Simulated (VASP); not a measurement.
# Ta3Ru2 (P4/mmm) in VASP: a series of runs, part 2 of 3

VASP 6.6.1. Earlier steps stand in the parts before.

### Step 3. Single point, PBEsol (strain +0.030 along x and y, +0.030 along z)

Input file INCAR:

```
PREC = Accurate ; ENCUT = 520
EDIFF = 1E-7 ; ISMEAR = 0
SIGMA = 0.15 ; LREAL = F
LASPH = T ; NELM = 100
ALGO = Fast ; ISIF = 2
LWAVE = F ; LCHARG = F
GGA = PS ; NBANDS = 72
```

Input file KPOINTS:

```
regular mesh
0
Gamma
  12 12 4
```

Input file POSCAR:

```
Ta3Ru2
1.0
    3.2846181152      0.0000000000      0.0000000000
    0.0000000000      3.2846181152      0.0000000000
    0.0000000000      0.0000000000     16.1049803154
Ta Ru
6 4
Direct
    0.0000000000      0.0000000000      0.8952061979
    0.0000000000      0.0000000000      0.1047938021
    0.0000000000      0.0000000000      0.3047524220
    0.0000000000      0.0000000000      0.5000000000
    0.0000000000      0.0000000000      0.6952475780
    0.5000000000      0.5000000000      0.0000000000
    0.5000000000      0.5000000000      0.2087687761
    0.5000000000      0.5000000000      0.4025919502
    0.5000000000      0.5000000000      0.5974080498
    0.5000000000      0.5000000000      0.7912312239
```

Potentials or basis: VASP PAW PBE potentials, release 64 (Ta_pv, Ru_pv).

Run with:

```console
cat potpaw_PBE.64/Ta_pv/POTCAR potpaw_PBE.64/Ru_pv/POTCAR > POTCAR
mpirun -np 1 vasp_std > vasp.out
```

OUTCAR:

```text
PREC = Accurate
   ENCUT = 520
   EDIFF = 1E-7
   ISMEAR = 0
   LREAL = F
   LASPH = T
   NELM = 100
   ISIF = 2
   GGA = PS

 ion  position               nearest neighbor table
   1  0.000  0.000  0.895-  10 2.86  10 2.86  10 2.86  10 2.86   6 2.87   6 2.87   6 2.87   6 2.87
                             5 3.22   2 3.38
   2  0.000  0.000  0.105-   7 2.86   7 2.86   7 2.86   7 2.86   6 2.87   6 2.87   6 2.87   6 2.87
                             3 3.22   1 3.38
   3  0.000  0.000  0.305-   7 2.79   7 2.79   7 2.79   7 2.79   8 2.81   8 2.81   8 2.81   8 2.81
                             4 3.14   2 3.22
   4  0.000  0.000  0.500-   8 2.80   9 2.80   8 2.80   9 2.80   8 2.80   9 2.80   8 2.80   9 2.80
[... 2033 lines left out ...]

 VOLUME and BASIS-vectors are now :
 -----------------------------------------------------------------------------
  energy-cutoff  :      520.00
  volume of cell :      173.75
      direct lattice vectors                 reciprocal lattice vectors
     3.284618115  0.000000000  0.000000000     0.304449396  0.000000000  0.000000000
     0.000000000  3.284618115  0.000000000     0.000000000  0.304449396  0.000000000
     0.000000000  0.000000000 16.104980315     0.000000000  0.000000000  0.062092594

 POSITION                                       TOTAL-FORCE (eV/Angst)
 -----------------------------------------------------------------------------------
      0.00000      0.00000     14.41728         0.000000     -0.000000     -0.020513
      0.00000      0.00000      1.68770         0.000000     -0.000000      0.020513
      0.00000      0.00000      4.90803         0.000000     -0.000000     -0.010608
      0.00000      0.00000      8.05249         0.000000     -0.000000      0.000000
      0.00000      0.00000     11.19695         0.000000     -0.000000      0.010608
      1.64231      1.64231      0.00000         0.000000     -0.000000      0.000000
      1.64231      1.64231      3.36222         0.000000      0.000000      0.187419
      1.64231      1.64231      6.48374        -0.000000      0.000000     -0.017221
      1.64231      1.64231      9.62124         0.000000      0.000000      0.017221
      1.64231      1.64231     12.74276         0.000000     -0.000000     -0.187419
 -----------------------------------------------------------------------------------
    total drift:                                0.000000     -0.000000      0.000000

  FREE ENERGIE OF THE ION-ELECTRON SYSTEM (eV)
  ---------------------------------------------------
  free  energy   TOTEN  =      -117.6988570192 eV

  energy  without entropy=     -117.5778481553  energy(sigma->0) =     -117.63835259
```

OSZICAR:

```text
N       E                     dE             d eps       ncg     rms          rms(c)
DAV:   1     0.145202089372E+04    0.14520E+04   -0.69909E+04 12120   0.180E+03
DAV:   2    -0.468376581910E+02   -0.14989E+04   -0.14662E+04 12496   0.565E+02
DAV:   3    -0.122795127657E+03   -0.75957E+02   -0.72574E+02 15400   0.111E+02
[... 23 lines left out ...]
RMM:  27    -0.117698856219E+03   -0.45672E-06   -0.11350E-05 14197   0.372E-03    0.238E-03
RMM:  28    -0.117698856652E+03   -0.43306E-06   -0.47417E-06 11276   0.188E-03    0.122E-03
RMM:  29    -0.117698856866E+03   -0.21433E-06   -0.23529E-06  7878   0.945E-04    0.818E-04
RMM:  30    -0.117698856967E+03   -0.10059E-06   -0.10791E-06  6986   0.642E-04    0.596E-04
RMM:  31    -0.117698857019E+03   -0.52214E-07   -0.57275E-07  6265   0.460E-04
   1 F= -.11769886E+03 E0= -.11763835E+03  d E =-.121009E+00
```

stdout:

```text
POSCAR found type information on POSCAR TaRu
 POSCAR found :  2 types and      10 ions
 scaLAPACK will be used
 -----------------------------------------------------------------------------
|                                                                             |
|                                                                             |
|     You enforced a specific xc type in the INCAR file but a different       |
|     I HOPE YOU KNOW WHAT YOU ARE DOING!                                     |
|                                                                             |
 -----------------------------------------------------------------------------

 LDA part: xc-table for (Slater+PW92), standard interpolation
 POSCAR, INCAR and KPOINTS ok, starting setup
 FFT: planning ... GRIDC
 FFT: planning ... GRID_SOFT
 FFT: planning ... GRID
 WAVECAR not read
 entering main loop
```

It took 50 min on 1 thread of Oxide Virtual Turin-like, shared host; peak memory 0.76 GiB.

What came out:

- Free energy: -117.6989 eV
- Pressure: -19.1 GPa
- Largest force: 0.187 eV/Å
- Band gap on the k mesh: zero (bands 61 and 62 overlap by 0.58 eV)

Forces on the atoms (eV/Å):
```
Ta   0.000  0.000 -0.021
Ta   0.000  0.000  0.021
Ta   0.000  0.000 -0.011
Ta   0.000  0.000  0.000
Ta   0.000  0.000  0.011
Ta   0.000  0.000  0.000
Ru   0.000  0.000  0.187
Ru   0.000  0.000 -0.017
Ru   0.000  0.000  0.017
Ru   0.000  0.000 -0.187
```

Stress tensor (GPa, compression positive):
```
-19.16   0.00   0.00
  0.00 -19.16   0.00
  0.00   0.00 -18.86
```

Levels at points of the mesh, in eV from the Fermi level:
| k point | band 57 | band 58 | band 59 | band 60 | band 61 | band 62 | band 63 | band 64 | band 65 | band 66 |
| --- | --- | --- | --- | --- | --- | --- | --- | --- | --- | --- |
| (0.00, 0.00, 0.00) | -1.36 | -1.23 | -1.13 | -0.05 | -0.05 | 0.41 | 0.51 | 0.51 | 0.57 | 0.57 |
| (0.50, 0.00, 0.00) | -0.59 | -0.31 | -0.18 | -0.10 | -0.06 | -0.02 | 0.00 | 0.01 | 0.14 | 0.22 |
| (0.50, 0.50, 0.00) | -0.60 | -0.60 | -0.42 | -0.37 | -0.28 | -0.27 | -0.19 | -0.08 | 0.03 | 0.13 |
| (0.00, 0.00, 0.50) | -1.59 | -1.37 | -0.43 | -0.08 | 0.01 | 0.01 | 0.18 | 0.18 | 0.81 | 1.02 |
| (0.50, 0.00, 0.50) | -0.94 | -0.66 | -0.63 | -0.60 | -0.16 | -0.06 | 0.05 | 0.14 | 0.68 | 0.70 |
| (0.50, 0.50, 0.50) | -0.42 | -0.37 | -0.28 | -0.27 | -0.18 | -0.08 | -0.02 | 0.03 | 0.03 | 0.15 |

Caveat: the cell differs from its parent crystal (strain +0.030 along x and y, +0.030 along z); the cell stands under tension; the PAW data sets were made with another functional, which shifts forces and pressure a little; spin-orbit coupling is left out, which moves the levels of the heavy elements.

### Step 4. Single point, PBEsol (strain -0.015 along x and y, +0.000 along z)

Input file INCAR:

```
  ALGO = Fast
  EDIFF = 1E-7
  ENCUT = 520
  GGA = PS
  ISIF = 2
  ISMEAR = 0
  LASPH = True
  LCHARG = False
  LREAL = False
  LWAVE = False
  NBANDS = 72
  NELM = 80
  PREC = Accurate
  SIGMA = 0.15
```

Input file KPOINTS:

```
k-points
0
Gamma
  12 12 4
```

POSCAR: that of step 3 with these lines changed.

```diff
@@ -2,5 +2,5 @@
 1.0
-    3.2846181152      0.0000000000      0.0000000000
-    0.0000000000      3.2846181152      0.0000000000
-    0.0000000000      0.0000000000     16.1049803154
+    3.1411153820      0.0000000000      0.0000000000
+    0.0000000000      3.1411153820      0.0000000000
+    0.0000000000      0.0000000000     15.6359032188
 Ta Ru
```

Run with:

```console
cat potpaw_PBE.64/Ta_pv/POTCAR potpaw_PBE.64/Ru_pv/POTCAR > POTCAR
mpirun -np 1 vasp_std > vasp.out
```

Wall time 67 min (1 thread of AMD EPYC 9755, shared host); peak memory 0.69 GiB.

It converged, with:

```yaml
Free_energy: -118.4895 eV
Pressure: 8.7 GPa
Largest_force: 0.139 eV/Å
Band_gap_on_the_k_mesh: zero (bands 61 and 62 overlap by 0.70 eV)
```

Forces on the atoms (eV/Å):
```
Ta   0.000  0.000 -0.015
Ta   0.000  0.000  0.015
Ta   0.000  0.000  0.018
Ta   0.000  0.000  0.000
Ta   0.000  0.000 -0.018
Ta   0.000  0.000  0.000
Ru   0.000  0.000 -0.139
Ru   0.000  0.000 -0.010
Ru   0.000  0.000  0.010
Ru   0.000  0.000  0.139
```

Stress tensor (GPa, compression positive):
```
9.48 0.00 0.00
0.00 9.48 0.00
0.00 0.00 7.06
```

Levels at points of the mesh, in eV from the Fermi level:
```csv
k point,band 58,band 59,band 60,band 61,band 62,band 63,band 64,band 65
"(0.00, 0.00, 0.00)",-1.60,-1.59,-0.11,-0.11,0.25,0.54,0.54,0.66
"(0.50, 0.00, 0.00)",-0.31,-0.30,-0.29,-0.05,0.02,0.03,0.03,0.19
"(0.50, 0.50, 0.00)",-0.49,-0.45,-0.40,-0.26,-0.26,-0.09,-0.05,0.09
"(0.00, 0.00, 0.50)",-1.60,-0.77,-0.37,0.01,0.01,0.12,0.12,0.99
"(0.50, 0.00, 0.50)",-0.87,-0.84,-0.74,-0.13,-0.04,0.03,0.11,0.71
"(0.50, 0.50, 0.50)",-0.40,-0.26,-0.26,-0.09,-0.08,0.06,0.25,0.26
```

Caveat: the cell differs from its parent crystal (strain -0.015 along x and y, +0.000 along z); the cell stands under pressure; the PAW data sets were made with another functional, which shifts forces and pressure a little; spin-orbit coupling is left out, which moves the levels of the heavy elements.

[end of part 2 of 3]
